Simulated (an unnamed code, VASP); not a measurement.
# Li2CO3 (Zabuyelite) in two plane-wave programs, part 2 of 2

Wanted: the spread between two codes on one cell, functional and k mesh. The cell is taken from a series of runs on this material, whose earlier steps may have relaxed, scaled, displaced or heated it; both programs get it as it stands.

VASP 6.6.1 and the unnamed code.

So far. Step 2 (VASP: single point, PBE): The run ends at a pressure of 5.42 GPa, with forces up to 1.2 eV/Å.

### 3. The unnamed code: single point, PBE

Level of this step: the unnamed code beside VASP: Kohn-Sham DFT, plane waves, PBE (unnamed code).

Unnamed-code runs on PAW files that the input asks for by source.

The same cell, functional, mesh and smearing now go to the unnamed code, which takes its cutoff from its data sets.

Contents of input.yaml:

```yaml
crystal:
  lattice:
    - [4.17965, -2.48625, 0.0]
    - [4.17965, 2.48625, 0.0]
    - [-2.6024996655, 0.0, 5.6245890286]
  atoms:
    - { symbol: Li, position: [0.7481, 0.6449, 0.8344] }
    - { symbol: Li, position: [0.3551, 0.2519, 0.6656] }
    - { symbol: Li, position: [0.2519, 0.3551, 0.1656] }
    - { symbol: Li, position: [0.6449, 0.7481, 0.3344] }
    - { symbol: C, position: [0.9343, 0.0657, 0.25] }
    - { symbol: C, position: [0.0657, 0.9343, 0.75] }
    - { symbol: O, position: [0.6787, 0.3213, 0.25] }
    - { symbol: O, position: [0.3213, 0.6787, 0.75] }
    - { symbol: O, position: [0.2094, 0.0824, 0.3127] }
    - { symbol: O, position: [0.9176, 0.7906, 0.1873] }
    - { symbol: O, position: [0.7906, 0.9176, 0.6873] }
    - { symbol: O, position: [0.0824, 0.2094, 0.8127] }
kpoints:
  mp_grid: { grid: [6, 6, 4] }
scf:
  occupations: { method: fermi_dirac, width: 0.1 }
  n_extra_bands: 10
hamiltonian:
  xc: pbe
  pseudopotentials: { kind: paw, source: dft }
output:
  forces: true
  core_levels:
    shells: { O: ["1s"], C: ["1s"] }
    counted_from: conduction_bottom
    add_spin: false
```

Run with:

```console
$ dft run input.yaml --threads 4 --pin off --max-ram 10240MiB --backend cpu --events-out ev --progress --plain --runs-dir out
```

Numbers of over 12 decimals in the logs are rounded to 6 here.

The program printed:

```text
scf.n_extra_bands = 10 over 28 filled bands (N_el = 56.0): the run solves 38 bands
Engine: dft, x86_64-unknown-linux-gnu
Pseudopotentials: kind: paw
Pseudopotential: Li, paw, valence charge 3, recommended cutoff 780 eV (normal), Li.paw
Pseudopotential: C, paw, valence charge 4, recommended cutoff 820 eV (normal), C.paw
Pseudopotential: O, paw, valence charge 6, recommended cutoff 930 eV (normal), O.paw
Functional definition: PBE
  parameter kappa = 0.804
  parameter beta = 0.066725
  exchange = pbe_x(kappa = kappa, mu = beta*pi^2/3)
  correlation = pbe_c(beta = beta)
Crystal: 12 atoms, lattice volume = 116.898 Å³
Basis set: ecut = 930 eV, 7521 PW (Γ), exchange–correlation on 120×120×144 points (8 copies of the dense FFT grid, shifted against one another)
Bands: 38, of which v1, the nominal top of the filled ones, is band 28 counted from 1 (27 counted from 0)
Symmetry: 4 space group operations
Space group: C2/c (ITA 15), of the structure as read, at distance tolerance 4.9e-5 Å
k-points: 47 of 144
Non-local potential: Li, projectors of the file, l = 0: 2, l = 1: 1, l = 2: 2
Non-local potential: C, projectors of the file, l = 0: 2, l = 1: 2
Non-local potential: O, projectors of the file, l = 0: 2, l = 1: 2, l = 2: 1
PAW form: soft (Blöchl's): semilocal exchange-correlation on the pseudo side does not see the compensation charge
PAW one-centre angular grid: Li, 110 points (default); XC on 64 Gauss nodes
PAW one-centre angular grid: C, 110 points (default); XC on 64 Gauss nodes
PAW one-centre angular grid: O, 110 points (default); XC on 64 Gauss nodes
Initial density: superposition of atomic densities (chi_scale 0.1, normalization cell, long waves kept (reshape's long-wave potential 0.02 eV rms))
Initial wavefunctions: pseudopotential atomic-orbital guess
Functional: x = pbe(κ = 0.804, μ = 0.219515), c = pbe(β = 0.066725)
SCF iter   1: F=—  HF=-4737.614927 eV  |F-HF|=—  |Δ(HF+E_count)|=         —  Δρ=1.19e-1  dr2=1.41e1  ethr=3.10e-3  ⟨swp⟩=8.9  Hψ=9114  notcnv=0  defer=18
preconditioner: auto → Resta (q_TF=auto, 2.413 Å⁻¹)  ε∞=2.9  [insulator: Δε(μ)=6.929 eV  Ē_g=17.221 eV  σ=0.100 eV  W_gap=1.00  n_scr=28 (ndim 8)  ℏωp=23.8 eV  f_vac=0.000  D(μ)=0.00/eV (n_scr^D=0)  ε∞_Penn≈2.9]
SCF iter   2: F=—  HF=-4733.777397 eV  |F-HF|=—  |Δ(HF+E_count)|=    3.84e0  Δρ=4.81e-2  dr2=1.51e0  ethr=3.10e-3  ⟨swp⟩=4.2  Hψ=4770  notcnv=0  defer=143
SCF iter   3: F=—  HF=-4733.457773 eV  |F-HF|=—  |Δ(HF+E_count)|=   3.20e-1  Δρ=2.10e-2  dr2=4.79e-1  ethr=2.70e-3  ⟨swp⟩=2.2  Hψ=2530  notcnv=0  defer=131
SCF iter   4: F=—  HF=-4733.382615 eV  |F-HF|=—  |Δ(HF+E_count)|=   7.52e-2  Δρ=4.11e-3  dr2=1.48e-2  ethr=8.55e-4  ⟨swp⟩=2.8  Hψ=3014  notcnv=0  defer=131
SCF iter   5: F=—  HF=-4733.391670 eV  |F-HF|=—  |Δ(HF+E_count)|=   9.05e-3  Δρ=3.33e-3  dr2=9.31e-3  ethr=2.64e-5  ⟨swp⟩=2.0  Hψ=3624  notcnv=0  defer=140
SCF iter   6: F=—  HF=-4733.390166 eV  |F-HF|=—  |Δ(HF+E_count)|=   1.50e-3  Δρ=7.19e-4  dr2=4.18e-4  ethr=1.66e-5  ⟨swp⟩=2.0  Hψ=2595  notcnv=0  defer=140
SCF iter   7: F=—  HF=-4733.390322 eV  |F-HF|=—  |Δ(HF+E_count)|=   1.56e-4  Δρ=1.64e-4  dr2=2.74e-5  ethr=7.47e-7  ⟨swp⟩=2.0  Hψ=2677  notcnv=0  defer=140
SCF iter   8: F=—  HF=-4733.390271 eV  |F-HF|=—  |Δ(HF+E_count)|=   5.11e-5  Δρ=5.31e-5  dr2=3.47e-6  ethr=4.89e-8  ⟨swp⟩=2.0  Hψ=2580  notcnv=0  defer=140
SCF iter   9: F=—  HF=-4733.390272 eV  |F-HF|=—  |Δ(HF+E_count)|=   1.44e-6  Δρ=9.78e-6  dr2=1.16e-7  ethr=6.20e-9  ⟨swp⟩=2.0  Hψ=2673  notcnv=0  defer=140
SCF iter  10: F=-4733.390272 eV  HF=-4733.390272 eV  |F-HF|=1.49e-9  |Δ(HF+E_count)|=   1.16e-7  Δρ=1.97e-6  dr2=4.49e-9  ethr=1.79e-10  ⟨swp⟩=15.1  Hψ=9316  notcnv=0
SCF 1 converged in 10 iterations: F = -4733.390272 eV  dr2 = 4.49e-9
  greatest PAW one-centre occupation: 0.925 electrons in one spin orbital (limit 2), on the Li atom at site 3 (counted from 0), in its partial waves of l = 0
── core hole 1/3: 1s of C 4 ──
── 1s of C 4: 288.294 eV over the cell without the hole, in 13 iterations ──
── core hole 2/3: 1s of O 6 ──
── 1s of O 6: 532.823 eV over the cell without the hole, in 12 iterations ──
── core hole 3/3: 1s of O 8 ──
── 1s of O 8: 532.987 eV over the cell without the hole, in 11 iterations ──
SCF converged after 10 iterations
Free energy (F): -4733.390272 eV
Harris-Foulkes:  -4733.390272 eV  (|F-HF|=1.49e-9)
Internal energy: -4733.390272 eV  (E = F + TS)
E sigma→0 (E₀):  -4733.390272 eV
Fermi energy:    5.068979 eV
--- Per-component energies (eV) ---
  E_band       = -572.673918
  E_kinetic    = 1907.272766
  E_local      = -4309.534442  (includes V_loc(G=0)·N_el)
  E_nonlocal   = 463.379511
  E_hartree    = 1258.619187
  E_xc         = -731.243614
  E_vxc        = -933.228124  (∫ρ·V_xc dr)
  E_paw        = -1150.445830  (= ΣΔE_a)
  E_vpaw       = -217.801721  (= ΣTr[D̂ρ^β])
  E_aug_tail   = 0.000255  (compensation charges beyond the density's cutoff)
  E_ewald      = -2171.438106
  E_smearing   = -0.000000  (= −TS)
  E_closure    = 0.000000  (closes the sum)
  Σ components = -4733.390272   (vs F -4733.390272, Δ=0.00e0)
--- Forces (eV/Å), atoms counted from 1 ---
  atom   1  Li     0.02498985    -0.02302457     0.01931842
  atom   2  Li    -0.02498985    -0.02302457    -0.01931842
  atom   3  Li    -0.02498985     0.02302457    -0.01931842
  atom   4  Li     0.02498985     0.02302457     0.01931842
  atom   5  C      0.00000000     0.18603469     0.00000000
  atom   6  C     -0.00000000    -0.18603469    -0.00000000
  atom   7  O      0.00000000     0.82018520    -0.00000000
  atom   8  O      0.00000000    -0.82018520     0.00000000
  atom   9  O      0.81334348    -0.51852826     0.26940562
  atom  10  O     -0.81334348    -0.51852826    -0.26940562
  atom  11  O     -0.81334348     0.51852826    -0.26940562
  atom  12  O      0.81334348     0.51852826     0.26940562
  max |Σ_I F_I| component: 1.11e-16 eV/Å
--- Band table (eV; the first three rows and the last of 47) ---
  k-point 0: bands = [... 24 lower, 1.0517, 1.0607, 1.8949, 2.2193, 7.5721, 8.1579, 8.9401, 12.2551, ... 6 higher]
  k-point 1: bands = [... 24 lower, 1.0240, 1.0571, 1.9189, 2.1492, 7.7492, 8.4099, 8.9673, 11.2510, ... 6 higher]
  k-point 2: bands = [... 24 lower, 1.0420, 1.0420, 2.0110, 2.0110, 8.1624, 8.1624, 9.9213, 9.9213, ... 6 higher]
  k-point 46: bands = [... 24 lower, 1.2073, 1.2073, 2.2209, 2.2209, 8.0529, 8.0529, 10.4484, 10.4484, ... 6 higher]
--- Core levels from the conduction bottom, as differences alone (as output.core_levels.counted_from types it; a hole's nearest image at 4.9 Å) ---
  the holes have no spin, as output.core_levels.add_spin types it
  atom         alike  shell      binding/eV   shift/eV difference/eV images/eV   SCF
  C 4              2     1s               –     +0.000       288.294         –    13
  O 6              2     1s               –     +0.000       532.823         –    12
  O 8              4     1s               –     +0.164       532.987         –    11
  the dataset of C with a 1s hole: scattering error 0.002 eV (0.002 eV in the local channel); free atom: scalar-relativistic, large components
  the dataset of O with a 1s hole: scattering error 0.000 eV (0.000 eV in the local channel); free atom: scalar-relativistic, large components
```

The job ended after 3 min (4 threads of Intel Xeon at 2.50GHz (Skylake/Cascade Lake), shared host; peak memory 1.3 GiB).

Reading the cycles: dr2 is the Hartree energy of the density residual (eV), the measure of convergence; HF is the Harris–Foulkes estimate of the energy, which meets the free energy F at convergence.

### 4. Side by side

Known differences besides the potentials themselves: the cutoff is 930 eV in the unnamed code and 520 eV in VASP. Total energies have different zeros and are not compared.

Compared:

```
              quantity  unnamed  VASP  difference
gap on the k mesh (eV)   5.225  5.197      +0.028
```

Forces on 7 of the 12 atoms, those with the largest forces and the largest differences (eV/Å; atoms numbered as in POSCAR):

```csv
atom,"unnamed code x, y, z","VASP x, y, z"
C5,"0.000, 0.186, 0.000","0.000, 0.161, 0.000"
O7,"0.000, 0.820, 0.000","0.000, 1.086, 0.000"
O8,"0.000, -0.820, 0.000","0.000, -1.086, 0.000"
O9,"0.813, -0.519, 0.269","1.014, -0.642, 0.337"
O10,"-0.813, -0.519, -0.269","-1.014, -0.642, -0.337"
O11,"-0.813, 0.519, -0.269","-1.014, 0.642, -0.337"
O12,"0.813, 0.519, 0.269","1.014, 0.642, 0.337"
```

The forces differ by 103 meV/Å r.m.s., which is 21.1 % of the r.m.s. force of 0.490 eV/Å (both taken over all components). A gap on the mesh is an upper bound, since the band edges may lie between its points.

### 5. What came out

* r.m.s. force difference (single point, PBE): 21 % of the r.m.s. force

The r.m.s. force difference is 21 % of the r.m.s. force (single point, PBE), beyond the 3 % picked in this series as the mark of a large difference. What causes the difference of the single point, PBE pair stays open here. How closely two codes agree says nothing of how well the functional describes the real material.

[Lines on the potential files, build, host, timing and source positions are cut from VASP's logs without a mark.]

[Logs are printed without paths, hosts, clocks, repeated set-up lines and the standing remarks that a program may print on its own settings, such as how far it seeks lower states.]

[Hosts, paths, dates, database ids (printed as entryN), source tags and the programs' standing remarks are cut or masked in the printed files.]

[VASP runs that did not converge can be left out without a line of their own.]
